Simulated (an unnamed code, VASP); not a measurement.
# Bi2Se3 (Paraguanajuatite) in two plane-wave programs

Wanted: the spread between two codes on one cell, functional and k mesh. Of the first pair: The structure shown is the start of the unnamed-code relaxation below; VASP solves that cell, so the two are compared at the walk's first step.

Program: the unnamed code. Level of theory: plane waves, with VASP 6.6.1 beside it; PBEsol. Results are calculated unless marked as measured.

**1. Starting point**

Symmetry: R-3m, No. 166, trigonal system. Conventional cell: a = 4.151 Å, b = 4.151 Å, c = 28.757 Å, α = 90.00°, β = 90.00°, γ = 120.00°. Nearest to Bi lie 6 Se at 2.87 to 3.07 Å. Nearest to Se lie 6 Bi at 3.07 Å. Nearest to Se lie 3 Bi at 2.87 Å. Farther neighbours and most contacts between anions are not listed.

Structure file:

```cif
data_structure
_symmetry_space_group_name_H-M 'R-3m:H'
_symmetry_Int_Tables_number 166
_cell_length_a 4.1508
_cell_length_b 4.1508
_cell_length_c 28.7574
_cell_angle_alpha 90.000
_cell_angle_beta 90.000
_cell_angle_gamma 120.000
_cell_volume 429.08
loop_
_atom_site_label
_atom_site_type_symbol
_atom_site_symmetry_multiplicity
_atom_site_Wyckoff_symbol
_atom_site_fract_x
_atom_site_fract_y
_atom_site_fract_z
_atom_site_occupancy
Bi1 Bi 6 c 0.66667 0.33333 0.73357 1
Se1 Se 3 a 0.00000 0.00000 0.00000 1
Se2 Se 6 c 0.33333 0.66667 0.87832 1
```

**2. The unnamed code: relaxation, PBEsol**

The unnamed code runs on its default PAW (the set named soft_2) files.

The two programs are compared at the cell with which this relaxation starts, whose forces are those of its first step.

input.yaml

```yaml
crystal:
  lattice:
    - [2.0753830719, 1.1982229752, 9.5858096003]
    - [-2.0753830719, 1.1982229752, 9.5858096003]
    - [0.0, -2.3964459504, 9.5858096003]
  atoms:
    - { symbol: Bi, position: [0.4002414184, 0.4002414184, 0.4002414184] }
    - { symbol: Bi, position: [0.5997585816, 0.5997585816, 0.5997585816] }
    - { symbol: Se, position: [1.0, 0.0, 0.0] }
    - { symbol: Se, position: [0.2116489415, 0.2116489415, 0.2116489415] }
    - { symbol: Se, position: [0.7883510585, 0.7883510585, 0.7883510585] }
kpoints:
  mp_grid: { grid: [12, 12, 12] }
hamiltonian:
  xc: pbesol
scf:
  occupations: { method: fixed }
output:
  forces: true
  stress: true
  eigenvalues: true
relax:
  adjacent_minimum: "off"
  f_tol: 0.001
  max_steps: 60
  cell: { stress_tol: 0.01, fix: [volume] }
```

Launch:

```sh
$ dft run input.yaml --threads 16 --pin off --max-ram 61440MiB --backend cuda --events-out ev --progress --plain --runs-dir out
```

Numbers of over 12 decimals in the logs are rounded to 6 here.

The program printed:

```text
basis.fft_grid_basis auto: the FFT boxes are laid along the combinations [[1, 0, -1], [0, 1, -1], [0, 0, 1]] of the cell's own vectors, 4.151, 4.151 and 9.881 Å long. The dense box has 30×30×72 points. Along the cell's own vectors, as sized, it would have 72×72×72, 5.76 times as many. Of the 12 symmetry operations that the crystal satisfies within crystal.symmetry.tolerance (time reversal apart; of a slab, those that [...]
Engine: dft, aarch64-unknown-linux-gnu
Pseudopotentials: kind: paw
Pseudopotential: Bi, paw, valence charge 15, recommended cutoff 420 eV (normal), Bi.paw
Pseudopotential: Se, paw, valence charge 16, recommended cutoff 420 eV (normal), Se.paw
Functional definition: PBEsol
  exchange = pbesol_x
  correlation = pbesol_c
[...]
Crystal: 5 atoms, lattice volume = 143.026 Å³
Basis set: ecut = 420 eV, 2775 PW (Γ), FFT grids on a1−a3, a2−a3, a3, exchange–correlation on 60×60×144 points (8 copies of the dense FFT grid, shifted against one another)
Bands: 47, of which v1, the nominal top of the filled ones, is band 39 counted from 1 (38 counted from 0)
Symmetry: 12 space group operations
Space group: R-3m (ITA 166), of the structure as read, at distance tolerance 5.2e-5 Å
k-points: 189 of 1728
Non-local potential: Bi, projectors of the file, l = 0: 2, l = 1: 2, l = 2: 2, l = 3: 2
Non-local potential: Se, projectors of the file, l = 0: 2, l = 1: 2, l = 2: 3, l = 3: 1
PAW form: soft (Blöchl's): semilocal exchange-correlation on the pseudo side does not see the compensation charge
PAW frozen core: Bi, regenerated for the run's functional, and the local potential with it (the file was generated under x = pbe(κ = 0.804, μ = 0.219515), c = pbe(β = 0.066725))
PAW frozen core: Se, regenerated for the run's functional, and the local potential with it (the file was generated under x = pbe(κ = 0.804, μ = 0.219515), c = pbe(β = 0.066725))
PAW one-centre angular grid: Bi, 590 points (default); XC on 64 Gauss nodes
PAW one-centre angular grid: Se, 590 points (default); XC on 64 Gauss nodes
Initial density: superposition of atomic densities (neutral atoms: chi_scale 0, normalization atom), corrected by the library's trained network
Initial wavefunctions: pseudopotential atomic-orbital guess
[...]
Functional: x = pbesol(κ = 0.804, μ = 0.123457), c = pbesol(β = 0.046)
SCF iter   1: F=—  HF=-40758.516237 eV  |F-HF|=—  |Δ(HF+E_count)|=         —  Δρ=3.07e-3  dr2=3.80e-2  ethr=1.77e-3  ⟨swp⟩=4.8  Hψ=30044  notcnv=0  defer=1084
preconditioner: auto → Resta (q_TF=auto, 2.466 Å⁻¹)  ε∞=4.1  [insulator: Δε(μ)=0.086 eV  Ē_g=9.268 eV  n_scr=36 (ndim 8)  ℏωp=16.4 eV  f_vac=0.034  ε∞_Penn≈4.1]
SCF iter   2: F=—  HF=-40758.508805 eV  |F-HF|=—  |Δ(HF+E_count)|=   7.43e-3  Δρ=1.21e-3  dr2=4.89e-3  ethr=4.87e-5  ⟨swp⟩=2.3  Hψ=11934  notcnv=0  defer=1126
[...]
SCF iter   8: F=-40758.508514 eV  HF=-40758.508514 eV  |F-HF|=7.10e-9  |Δ(HF+E_count)|=   2.34e-7  Δρ=1.82e-6  dr2=5.30e-9  ethr=1.28e-10  ⟨swp⟩=12.2  Hψ=48394  notcnv=0
SCF 1 converged in 8 iterations: F = -40758.508514 eV  dr2 = 5.30e-9
  greatest PAW one-centre occupation: 1.000 electrons in one spin orbital (limit 2), on the Se atom at site 4 (counted from 0), in its partial waves of l = 2
relax step   1: F+E_penalty+E_count = -40758.50851351 eV  Δ(F+E_penalty+E_count) = +0.000e0 eV  max|allowed force component| = 1.122e-1 eV/Å  Δτ_max = 0.0000 Å  P = -0.925 GPa  Ω = 143.026 Å³  fix = [volume]  reactions: volume -0.925 GPa  (8 SCF iters, dr2 threshold 1.00e-7 eV, accepted)
[...]
iter 1 solved again at ethr=5.49e-6 eV; its pass at ethr=3.10e-3 eV (dr2=4.28e-3 eV) is discarded
SCF iter   1: F=—  HF=-40758.511689 eV  |F-HF|=—  |Δ(HF+E_count)|=         —  Δρ=1.78e-3  dr2=4.21e-3  ethr=5.49e-6  ⟨swp⟩=2.0  Hψ=28967  notcnv=0  defer=1127
[...]
SCF 2 converged in 6 iterations: F = -40758.510602 eV  dr2 = 1.73e-7
[...]
SCF 3 converged in 5 iterations: F = -40758.511928 eV  dr2 = 1.97e-7
[...]
SCF 4 converged in 6 iterations: F = -40758.511814 eV  dr2 = 4.21e-9
[...]
SCF 5 converged in 10 iterations: F = -40758.512003 eV  dr2 = 8.94e-13
[...]
SCF 6 converged in 6 iterations: F = -40758.512091 eV  dr2 = 1.86e-9
[...]
SCF 7 converged in 8 iterations: F = -40758.512091 eV  dr2 = 8.80e-13
[...]
basis re-selected at this cell: Δ(F+E_penalty+E_count) = +1.193e-7 eV, ΔP = +0.000 GPa vs the last step (what re-selecting the basis moved, of the pressure what is left beyond the Pulay correction that the steps carried, after the strain that the cell walked since its last selection, with what the two solves' SCF thresholds leave and, on support functions, any second-order correction that the steps lacked; it is no m [...]
SCF converged after 8 iterations
Free energy (F): -40758.512091 eV
Harris-Foulkes:  -40758.512091 eV  (|F-HF|=1.46e-11)
Internal energy: -40758.512091 eV  (E = F + TS)
E sigma→0 (E₀):  -40758.512091 eV
Fermi energy:    8.772123 eV
--- Per-component energies (eV) ---
  E_band       = -1359.589232
  E_kinetic    = 957.350093
  E_local      = -10462.927935  (includes V_loc(G=0)·N_el)
  E_nonlocal   = -650.090077
  E_hartree    = 4650.090693
  E_xc         = -611.420648
  E_vxc        = -583.286214  (∫ρ·V_xc dr)
  E_paw        = -26621.667597  (= ΣΔE_a)
  E_vpaw       = 79.186181  (= ΣTr[D̂ρ^β])
  E_aug_tail   = -0.002690  (compensation charges beyond the density's cutoff)
  E_ewald      = -8023.048786
  E_core_change = 3.204856  (= ΣΔE_core)
  E_smearing   = -0.000000  (= −TS)
  E_closure    = 0.000000  (closes the sum)
  Σ components = -40758.512091   (vs F -40758.512091, Δ=0.00e0)
--- Forces (eV/Å), atoms counted from 1 ---
  atom   1  Bi    -0.00000000    -0.00000000    -0.00002970
  atom   2  Bi     0.00000000     0.00000000     0.00002970
  atom   3  Se     0.00000000     0.00000000     0.00000000
  atom   4  Se    -0.00000000    -0.00000000     0.00057959
  atom   5  Se     0.00000000     0.00000000    -0.00057959
  max |Σ_I F_I| component: 5.20e-18 eV/Å
--- Stress (GPa, compression-positive) ---
       -0.384002       0.000000      -0.000000
        0.000000      -0.384002       0.000000
       -0.000000       0.000000      -0.376498
  P = ⅓ Tr σ = -0.3815 GPa (-3.815 kbar)
--- Band table (eV; the first three rows and the last of 189) ---
  k-point 0: bands = [... 35 lower, 7.0256, 7.6031, 7.6031, 8.7721, 8.9588, 10.1967, 10.1967, 10.8951, ... 4 higher]
  k-point 1: bands = [... 35 lower, 7.3195, 7.4937, 7.5614, 8.3967, 9.5328, 10.3563, 10.4239, 11.1493, ... 4 higher]
  k-point 2: bands = [... 35 lower, 7.5133, 7.5331, 7.6913, 8.1194, 10.1145, 10.5562, 10.8403, 10.9855, ... 4 higher]
  k-point 188: bands = [... 35 lower, 7.2894, 7.4366, 7.4366, 8.2997, 9.3795, 10.4608, 10.4608, 10.8255, ... 4 higher]
--- Relaxed structure (6 steps of the walk, 5 accepted, 1 SCFs on fresh bases) ---
  F+E_penalty+E_count = -40758.51209079 eV   max|allowed force component| = 5.796e-4 eV/Å   (the final SCF, on the basis selected at the relaxed cell)
  cell:  # Å, volume = 143.0263 Å³
    - [2.069096, 1.194593, 9.644149]
    - [-2.069096, 1.194593, 9.644149]
    - [0, -2.389187, 9.644149]
  atoms:
    - { symbol: Bi, position: [0.399628, 0.399628, 0.399628] }
    - { symbol: Bi, position: [0.600372, 0.600372, 0.600372] }
    - { symbol: Se, position: [1.0, 5.551115123125783e-17, 0.0] }
    - { symbol: Se, position: [0.212951, 0.212951, 0.212951] }
    - { symbol: Se, position: [0.787049, 0.787049, 0.787049] }
```

The job ended after 8.5 s (1 × NVIDIA GB200 with 16 threads of Arm Neoverse V2, shared host; peak memory 1.2 GiB).

**3. VASP: single point, PBEsol, start cell, pair 1**

The same cell, functional and mesh now go to VASP, with its own data sets.

Lines of VASP's logs that name or quote its potential files are left out.

INCAR

```
SYSTEM = Bi2Se3
PREC = Accurate
ENCUT = 400
EDIFF = 1E-06
NELM = 120
ISMEAR = 0
SIGMA = 0.01
LREAL = .FALSE.
ALGO = Normal
GGA = PS
NBANDS = 30
LORBIT = 11
LWAVE = .FALSE.
LCHARG = .FALSE.
ISIF = 2
LASPH = .TRUE.
GGA_COMPAT = .FALSE.
EFERMI = MIDGAP
KPAR = 2
```

POSCAR

```
Bi2Se3
1.0
    2.0753830000      1.1982230000      9.5858100000
   -2.0753830000      1.1982230000      9.5858100000
    0.0000000000     -2.3964460000      9.5858100000
Bi Se
2 3
Direct
    0.4002413985      0.4002413985      0.4002413985
    0.5997585667      0.5997585667      0.5997585667
    0.0000000000      0.0000000000      0.0000000000
    0.2116489199      0.2116489199      0.2116489199
    0.7883510105      0.7883510105      0.7883510105
```

KPOINTS

```
Automatic mesh
0
Gamma
12 12 12
0 0 0
```

Potentials, in the order of the species: Bi_d and Se (PBE family, release 64).

Launch:

```sh
$ mpirun -np 2 vasp_std
```

The program printed:

```text
[banner, memory and clock lines left out]
running    2 mpi-ranks, on    1 nodes
 distrk:  each k-point on    1 cores,    2 groups
 distr:  one band on    1 cores,    1 groups

 POSCAR found type information on POSCAR BiSe
 POSCAR found :  2 types and       5 ions
|                                                                             |
|               ----> ADVICE to this user running VASP <----                  |
|                                                                             |
|     You enforced a specific xc type in the INCAR file but a different       |
|     [... a line on the potential file left out ...]
|     I HOPE YOU KNOW WHAT YOU ARE DOING!                                     |
|                                                                             |

 LDA part: xc-table for (Slater+PW92), standard interpolation
 POSCAR, INCAR and KPOINTS ok, starting setup
 FFT: planning ... GRIDC
 FFT: planning ... GRID_SOFT
 FFT: planning ... GRID
 WAVECAR not read
 entering main loop
       N       E                     dE             d eps       ncg     rms          rms(c)
DAV:   1     0.422281746662E+03    0.42228E+03   -0.20104E+04 11348   0.137E+03
DAV:   2     0.257109720634E+02   -0.39657E+03   -0.38218E+03 12058   0.379E+02
DAV:   3    -0.208944496590E+02   -0.46605E+02   -0.44332E+02 14824   0.144E+02
DAV:   4    -0.227227081709E+02   -0.18283E+01   -0.18129E+01 13214   0.301E+01
DAV:   5    -0.227878045516E+02   -0.65096E-01   -0.65046E-01 15320   0.562E+00    0.501E+00
DAV:   6    -0.220459578244E+02    0.74185E+00   -0.11629E+00 14674   0.773E+00    0.314E+00
DAV:   7    -0.220433339910E+02    0.26238E-02   -0.33313E-01 12906   0.252E+00    0.161E+00
DAV:   8    -0.220446406294E+02   -0.13066E-02   -0.45493E-02 14714   0.113E+00    0.508E-01
DAV:   9    -0.220440729590E+02    0.56767E-03   -0.22059E-03 14736   0.462E-01    0.118E-01
DAV:  10    -0.220441610909E+02   -0.88132E-04   -0.13425E-03 12552   0.189E-01    0.489E-02
DAV:  11    -0.220441845278E+02   -0.23437E-04   -0.15211E-04 13750   0.734E-02    0.301E-02
DAV:  12    -0.220441968896E+02   -0.12362E-04   -0.30931E-05 11616   0.285E-02    0.703E-03
DAV:  13    -0.220441972545E+02   -0.36485E-06   -0.45477E-06 11056   0.197E-02
   1 F= -.22044197E+02 E0= -.22044197E+02  d E =-.405738E-24
```

Hardware: 2 MPI ranks of Intel Xeon 6975P-C (Granite Rapids), shared host.

(Continued in part 2 of 2.)

[Lines on the potential files, build, host, timing and source positions are cut from VASP's logs without a mark.]

[Logs are printed without paths, hosts, clocks, repeated set-up lines and the standing remarks that a program may print on its own settings, such as how far it seeks lower states.]

[Hosts, paths, dates, database ids (printed as entryN), source tags and the programs' standing remarks are cut or masked in the printed files.]

[VASP runs that did not converge can be left out without a line of their own.]
